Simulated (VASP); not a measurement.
# InCu6ClO8 (Fm-3m) in VASP: electric field gradients with r2SCAN

Aim: the electric field gradients of InCu6ClO8 with r2SCAN.

Program: VASP 6.6.1. These are calculated values, not measurements. Logs are shortened: lines on timing, memory, paths and dates and some standing lists are left out, and cuts for length are marked.

### Step 1. The cell of the first run

Symmetry: Fm-3m, No. 225, cubic system. Conventional cell: a = 9.225 Å, b = 9.225 Å, c = 9.225 Å, α = 90.00°, β = 90.00°, γ = 90.00°. Within 3.0 Å of In (site symmetry m-3m) lie 8 O at 2.28 Å. Cu (site symmetry mmm) has 4 O at 1.92 Å within 2.5 Å. Within 4.3 Å of Cl (site symmetry m-3m) lie 12 Cu at 3.26 Å and 24 O at 3.79 Å. Within 2.5 Å of O (site symmetry 3m) lie 3 Cu at 1.92 Å and 1 In at 2.28 Å.

### Step 2. Electric field gradients, r2SCAN

The input, POSCAR:

```
InCu6ClO8
1.0
    0.0000000000      4.6123680000      4.6123680000
    4.6123680000      0.0000000000      4.6123680000
    4.6123680000      4.6123680000      0.0000000000
In Cu Cl O
1 6 1 8
Direct
    0.0000000000      0.0000000000      0.0000000000
    0.0000000000      0.0000000000      0.5000000000
    0.5000000000      0.0000000000      0.0000000000
    0.0000000000      0.5000000000      0.0000000000
    0.5000000000      0.5000000000      0.0000000000
    0.0000000000      0.5000000000      0.5000000000
    0.5000000000      0.0000000000      0.5000000000
    0.5000000000      0.5000000000      0.5000000000
    0.1427329332      0.1427329332      0.5718012005
    0.1427329332      0.5718012005      0.1427329332
    0.5718012005      0.1427329332      0.1427329332
    0.8572670668      0.4281987995      0.8572670668
    0.1427329332      0.1427329332      0.1427329332
    0.8572670668      0.8572670668      0.8572670668
    0.8572670668      0.8572670668      0.4281987995
    0.4281987995      0.8572670668      0.8572670668
```

The input, INCAR.step1:

```
ALGO = Normal
EDIFF = 1E-4
ENCUT = 520
GGA = PE
ISMEAR = -1
LASPH = T
LCHARG = F
LREAL = Auto
LWAVE = T
NBANDS = 81
NELM = 100
PREC = Accurate
SIGMA = 0.05
```

The input, INCAR.step2:

```
ALGO = Normal
EDIFF = 1E-8
ENCUT = 520
ISIF = 2
ISMEAR = -1
ISTART = 1
LASPH = T
LCHARG = F
LEFG = T
LMIXTAU = T
LREAL = Auto
LWAVE = F
METAGGA = R2SCAN
NBANDS = 81
NELM = 100
PREC = Accurate
SIGMA = 0.05
```

The input, KPOINTS:

```
k-points
0
Gamma
  6 6 6
```

Potentials or basis: VASP PAW PBE potentials, release 64 (In_d, Cu, Cl, O).

Command:

```
$ cat potpaw_PBE.64/In_d/POTCAR potpaw_PBE.64/Cu/POTCAR potpaw_PBE.64/Cl/POTCAR potpaw_PBE.64/O/POTCAR > POTCAR
$ cp INCAR.step1 INCAR
$ mpirun -np 1 vasp_std > vasp.out
$ cp INCAR.step2 INCAR
$ mpirun -np 1 vasp_std > vasp.out
```

OUTCAR:

```text
EDIFF = 1E-8
   ENCUT = 520
   ISIF = 2
   ISMEAR = -1
   ISTART = 1
   LASPH = T
   LREAL = Auto
   METAGGA = R2SCAN
   NELM = 100
   PREC = Accurate

 ion  position               nearest neighbor table
   1  0.000  0.000  0.000-   9 2.28  10 2.28  11 2.28  12 2.28  15 2.28  16 2.28  13 2.28  14 2.28
                             4 3.26   2 3.26   3 3.26   2 3.26   6 3.26   7 3.26   4 3.26   5 3.26
   2  0.000  0.000  0.500-  13 1.92  14 1.92   9 1.92  15 1.92   1 3.26   1 3.26
   3  0.500  0.000  0.000-  13 1.92  14 1.92  11 1.92  16 1.92   1 3.26   1 3.26
   4  0.000  0.500  0.000-  13 1.92  14 1.92  10 1.92  12 1.92   1 3.26   1 3.26
   5  0.500  0.500  0.000-  10 1.92  11 1.92  12 1.92  16 1.92   1 3.26   1 3.26
   6  0.000  0.500  0.500-   9 1.92  10 1.92  12 1.92  15 1.92   1 3.26   1 3.26
   7  0.500  0.000  0.500-   9 1.92  11 1.92  15 1.92  16 1.92   1 3.26   1 3.26
   8  0.500  0.500  0.500-
   9  0.143  0.143  0.572-   6 1.92   7 1.92   2 1.92   1 2.28
  10  0.143  0.572  0.143-   6 1.92   5 1.92   4 1.92   1 2.28
  11  0.572  0.143  0.143-   7 1.92   5 1.92   3 1.92   1 2.28
  12  0.857  0.428  0.857-   6 1.92   5 1.92   4 1.92   1 2.28
  13  0.143  0.143  0.143-   2 1.92   3 1.92   4 1.92   1 2.28
  14  0.857  0.857  0.857-   2 1.92   3 1.92   4 1.92   1 2.28
  15  0.857  0.857  0.428-   6 1.92   7 1.92   2 1.92   1 2.28
  16  0.428  0.857  0.857-   7 1.92   5 1.92   3 1.92   1 2.28

  LATTYP: Found a face centered cubic cell.
 ALAT       =     9.2247360000

  Lattice vectors:

 A1 = (   0.0000000000,   4.6123680000,   4.6123680000)
 A2 = (   4.6123680000,   0.0000000000,   4.6123680000)
 A3 = (   4.6123680000,   4.6123680000,   0.0000000000)

Analysis of symmetry for initial positions (statically):
=====================================================================
 Subroutine PRICEL returns:
 Original cell was already a primitive cell.

 Routine SETGRP: Setting up the symmetry group for a
 face centered cubic supercell.

 Subroutine GETGRP returns: Found 48 space group operations
 (whereof 48 operations were pure point group operations)
 out of a pool of 48 trial point group operations.

The static configuration has the point symmetry O_h .

Analysis of symmetry for dynamics (positions and initial velocities):
=====================================================================
 Subroutine PRICEL returns:
 Original cell was already a primitive cell.

 Routine SETGRP: Setting up the symmetry group for a
 face centered cubic supercell.

 Subroutine GETGRP returns: Found 48 space group operations
 (whereof 48 operations were pure point group operations)
 out of a pool of 48 trial point group operations.

The dynamic configuration has the point symmetry O_h .

 Subroutine INISYM returns: Found 48 space group operations
 (whereof 48 operations are pure point group operations),
 and found     1 'primitive' translations

----------------------------------------------------------------------------------------

                                     Primitive cell

  volume of cell :     196.2465

  direct lattice vectors                    reciprocal lattice vectors
     0.000000000  4.612368000  4.612368000    -0.108404186  0.108404186  0.108404186
     4.612368000  0.000000000  4.612368000     0.108404186 -0.108404186  0.108404186
     4.612368000  4.612368000  0.000000000     0.108404186  0.108404186 -0.108404186

  length of vectors
     6.522873380  6.522873380  6.522873380     0.187761558  0.187761558  0.187761558

  position of ions in fractional coordinates (direct lattice)
     0.000000000  0.000000000  0.000000000
     0.000000000  0.000000000  0.500000000
     0.500000000  0.000000000  0.000000000
     0.000000000  0.500000000  0.000000000
     0.500000000  0.500000000  0.000000000
     0.000000000  0.500000000  0.500000000
[... 8 lines left out ...]
     0.857267067  0.857267067  0.428198800
     0.428198800  0.857267067  0.857267067

  ion indices of the primitive-cell ions
   primitive index   ion index
                 1           1
                 2           2
                 3           3
                 4           4
                 5           5
                 6           6
[... 8 lines left out ...]
                15          15
                16          16

----------------------------------------------------------------------------------------

 KPOINTS: k-points

Automatic generation of k-mesh.
[... 41 lines left out ...]
   total plane-waves  NPLWV = 125000
   dimension x,y,z NGX =    50 NGY =   50 NGZ =   50
   dimension x,y,z NGXF=   100 NGYF=  100 NGZF=  100
   ions per type =               1   6   1   8
   NGX,Y,Z   is equivalent  to a cutoff of  12.74, 12.74, 12.74 a.u.
   NGXF,Y,Z  is equivalent  to a cutoff of  25.49, 25.49, 25.49 a.u.
 SYSTEM =  unknown system
   PREC   = accura    normal or accurate (medium, high low for compatibility)
   ISTART =      1    job   : 0-new  1-cont  2-samecut
   ICHARG =      0    charge: 1-file 2-atom 10-const
   ISPIN  =      1    spin polarized calculation?
   LNONCOLLINEAR =      F non collinear calculations
   LSORBIT =      F    spin-orbit coupling
   LASPH  =      T    aspherical Exc in radial PAW
   ENCUT  =  520.0 eV  38.22 Ry    6.18 a.u.  12.13 12.13 12.13*2*pi/ulx,y,z
   NELM   =    100;   NELMIN=  2; NELMDL=  0     # of ELM steps
   EDIFF  = 0.1E-07   stopping-criterion for ELM
   LREAL  =      T    real-space projection
   EDIFFG = 0.1E-06   stopping-criterion for IOM
   NSW    =      0    number of steps for IOM
   IBRION =     -1    ionic relax: 0-MD 1-quasi-New 2-CG
   NFREE  =      0    steps in history (QN), initial steepest desc. (CG)
   ISIF   =      2    stress and relaxation
   ISYM   =      2    0-nonsym 1-usesym 2-fastsym
   POTIM  = 0.5000    time-step for ionic-motion
   TEBEG  =    0.0;   TEEND  =   0.0 temperature during run
   PSTRESS=    0.0 pullay stress
   NELECT =     134.0000    total number of electrons
   NUPDOWN=      -1.0000    fix difference up-down
   EMIN   =  10.00;   EMAX   =-10.00  energy-range for DOS
   EFERMI =   0.00;   METHOD = LEGACY
   ISMEAR =    -1;   SIGMA  =   0.05  broadening in eV -4-tet -1-fermi 0-gaus
   EFERMI_NEDOS =   21; number of points for ismear=-14 and -15
   IALGO  =     38    algorithm
   IMIX   =      4    mixing-type and parameters
     AMIX     =   0.40;   BMIX     =  1.00
     AMIX_MAG =   1.60;   BMIX_MAG =  1.00
  volume/ion in A,a.u.               =      12.27        82.77
  Fermi-wavevector in a.u.,A,eV,Ry     =   1.441592  2.724215 28.275473  2.078189
  Thomas-Fermi vector in A             =   2.560207
   LORBIT       =      0    0 simple, 1 ext, 2 COOP (PROOUT), +10 PAW based schemes
   METAGGA = R2SCAN    functional components
   LHFCALC =     F    Hartree Fock is set to
   AEXX    =    0.0000 exact exchange contribution
   IVDW    =     0    specifies the selected vdW correction
   LEPSILON=     F    determine dielectric tensor
   LRPA    =     F    only Hartree local field effects (RPA)
 non-spin polarized calculation
  energy-cutoff  :      520.00
  volume of cell :      196.25
 maximum number of plane-waves:      5346
 NGX is ok and might be reduce to    50
   NGX = 25   NGY = 25   NGZ = 25

 number of electron     133.9999955 magnetization

 Free energy of the ion-electron system (eV)
  ---------------------------------------------------
  ext. energy  EPLUGINS =         0.00000000
  ---------------------------------------------------
  free energy    TOTEN  =      -156.50078508 eV

  energy without entropy =     -156.42143947  energy(sigma->0) =     -156.46111228

 E-fermi :   4.0481     XC(G=0): -11.5271

 val. band max:        4.0379858763   @ k =  -0.3333   0.3333   0.1667
 cond. band min:       4.0582222402   @ k =   0.5000   0.1667   0.0000
 fundamental gap:      0.0202363639
 Fermi energy:         4.0481249153

 k-point     1 :       0.0000    0.0000    0.0000
  band No.  band energies     occupation
      1     -16.5374      2.00000
      2     -15.3998      2.00000
      3     -15.3998      2.00000
      4     -15.3998      2.00000
      5     -15.3334      2.00000
      6     -15.3334      2.00000
[... 1301 lines left out ...]
     78      11.3368      0.00000
     79      11.5348      0.00000
 [bands above 79 left out]

------------------------ aborting loop because EDIFF is reached ----------------------------------------

  FORCE on cell =-STRESS in cart. coord.  units (eV):
  Direction    XX          YY          ZZ          XY          YZ          ZX
  --------------------------------------------------------------------------------------
  -------------------------------------------------------------------------------------
  Total       -6.7162714     -6.7162714     -6.7162714     -0.0000000     -0.0000000     -0.0000000
  in kB      -54.8323642    -54.8323642    -54.8323642     -0.0000000     -0.0000000     -0.0000000
  external PRESSURE =     -54.8323642 kB  Pullay stress =       0.0000000 kB

 VOLUME and BASIS-vectors are now :
 -----------------------------------------------------------------------------
  energy-cutoff  :      520.00
  volume of cell :      196.25
      direct lattice vectors                 reciprocal lattice vectors
     0.000000000  4.612368000  4.612368000    -0.108404186  0.108404186  0.108404186
     4.612368000  0.000000000  4.612368000     0.108404186 -0.108404186  0.108404186
     4.612368000  4.612368000  0.000000000     0.108404186  0.108404186 -0.108404186

 POSITION                                       TOTAL-FORCE (eV/Angst)
 -----------------------------------------------------------------------------------
      0.00000      0.00000      0.00000        -0.000000     -0.000000      0.000000
      2.30618      2.30618      0.00000        -0.000000     -0.000000      0.000000
      0.00000      2.30618      2.30618        -0.000000     -0.000000      0.000000
      2.30618      0.00000      2.30618        -0.000000     -0.000000      0.000000
      2.30618      2.30618      4.61237        -0.000000     -0.000000      0.000000
      4.61237      2.30618      2.30618        -0.000000     -0.000000      0.000000
[... 8 lines left out ...]
      5.92904      5.92904      7.90806         0.014005      0.014005     -0.014005
      7.90806      5.92904      5.92904        -0.014005      0.014005      0.014005
 -----------------------------------------------------------------------------------
    total drift:                               -0.000000     -0.000000      0.000000

  FREE ENERGIE OF THE ION-ELECTRON SYSTEM (eV)
  ---------------------------------------------------
  free  energy   TOTEN  =      -156.5007850810 eV

  energy  without entropy=     -156.4214394740  energy(sigma->0) =     -156.46111228

 Electric field gradients (V/A^2)
---------------------------------------------------------------------
 ion       V_xx      V_yy      V_zz      V_xy      V_xz      V_yz
---------------------------------------------------------------------
   1      -0.000     0.000    -0.000     0.001     0.001     0.001
   2     -20.468   -20.468    40.937    55.712     0.003     0.003
   3      40.937   -20.468   -20.468     0.003     0.003    55.712
   4     -20.468    40.937   -20.468     0.003    55.712     0.003
   5     -20.468   -20.468    40.936   -55.703     0.003     0.003
   6      40.936   -20.468   -20.468     0.003     0.003   -55.703
[... 8 lines left out ...]
  15      -0.000    -0.000     0.001   -46.625    46.625    46.625
  16       0.001    -0.000    -0.000    46.625    46.625   -46.625
---------------------------------------------------------------------

 Electric field gradients after diagonalization (V/A^2)
 (convention: |V_zz| > |V_xx| > |V_yy|)
----------------------------------------------------------------------
 ion       V_xx      V_yy      V_zz     asymmetry (V_yy - V_xx)/ V_zz
----------------------------------------------------------------------
   1      -0.001    -0.001     0.001       0.000
   2      40.937    35.244   -76.180       0.075
   3      40.937    35.244   -76.180       0.075
   4      40.937    35.244   -76.180       0.075
   5      40.936    35.235   -76.171       0.075
   6      40.936    35.235   -76.171       0.075
[... 8 lines left out ...]
  15      46.626    46.624   -93.250       0.000
  16      46.626    46.624   -93.250       0.000
----------------------------------------------------------------------

           NMR quadrupolar parameters

 Cq : quadrupolar parameter    Cq=e*Q*V_zz/h
 eta: asymmetry parameters     (V_yy - V_xx)/ V_zz
 Q  : nuclear electric quadrupole moment in mb (millibarn)
----------------------------------------------------------------------
 ion       Cq(MHz)       eta       Q (mb)
----------------------------------------------------------------------
   1       0.000       0.000       1.000
   2      -0.184       0.075       1.000
   3      -0.184       0.075       1.000
   4      -0.184       0.075       1.000
   5      -0.184       0.075       1.000
   6      -0.184       0.075       1.000
[... 8 lines left out ...]
  15      -0.225       0.000       1.000
  16      -0.225       0.000       1.000
----------------------------------------------------------------------
```

It took 42 min on 1 thread of Intel Xeon Platinum 8259CL at 2.50GHz (Skylake/Cascade Lake), shared host; peak memory 0.48 GiB.

Results:

| Property | Result |
| --- | --- |
| Free energy | -156.5008 eV |
| Pressure | -5.5 GPa |
| Largest force | 0.024 eV/Å |
| Band gap on the k mesh | zero (bands 67 and 68 overlap by 0.31 eV) |
| Largest electric field gradient by atom | In -0.0; Cu -76.2; Cl -0.0; O -93.2 V/Å² |

Forces in eV/Å, atoms in the order of the input:
```
In   0.000  0.000  0.000
Cu   0.000  0.000  0.000
Cu   0.000  0.000  0.000
Cu   0.000  0.000  0.000
Cu   0.000  0.000  0.000
Cu   0.000  0.000  0.000
Cu   0.000  0.000  0.000
Cl   0.000  0.000  0.000
O   -0.014 -0.014  0.014
O   -0.014  0.014 -0.014
O    0.014 -0.014 -0.014
O    0.014 -0.014  0.014
O    0.014  0.014  0.014
O   -0.014 -0.014 -0.014
O    0.014  0.014 -0.014
O   -0.014  0.014  0.014
```

Electric field gradients, principal values (V/Å²):
```tsv
atom	least	middle	greatest (by size)
1 In	-0.001	-0.001	0.001
2 Cu	35.244	40.937	-76.180
3 Cu	35.244	40.937	-76.180
4 Cu	35.244	40.937	-76.180
5 Cu	35.235	40.936	-76.171
6 Cu	35.235	40.936	-76.171
7 Cu	35.235	40.936	-76.171
8 Cl	0.003	0.003	-0.006
9 O	46.624	46.626	-93.250
10 O	46.624	46.626	-93.250
11 O	46.624	46.626	-93.250
12 O	46.624	46.626	-93.250
13 O	46.624	46.624	-93.249
14 O	46.624	46.624	-93.249
15 O	46.624	46.626	-93.250
16 O	46.624	46.626	-93.250
```

Caveat: the cell stands under tension; without QUAD_EFG the Cq values of the log hold for a quadrupole moment of 1 mb, not for the nuclei; the PAW data sets were made with another functional, which shifts forces and pressure a little; spin-orbit coupling is left out, which moves the levels of the heavy elements; semilocal functionals often make such compounds metallic where correlation or magnetic order opens a gap, which also shifts bond lengths. With open d or f shells a metallic result of r2SCAN can be an artefact of self-interaction; +U or a hybrid may open a gap.

The gap in the log of VASP goes by the Fermi energy; the results here count the filled bands.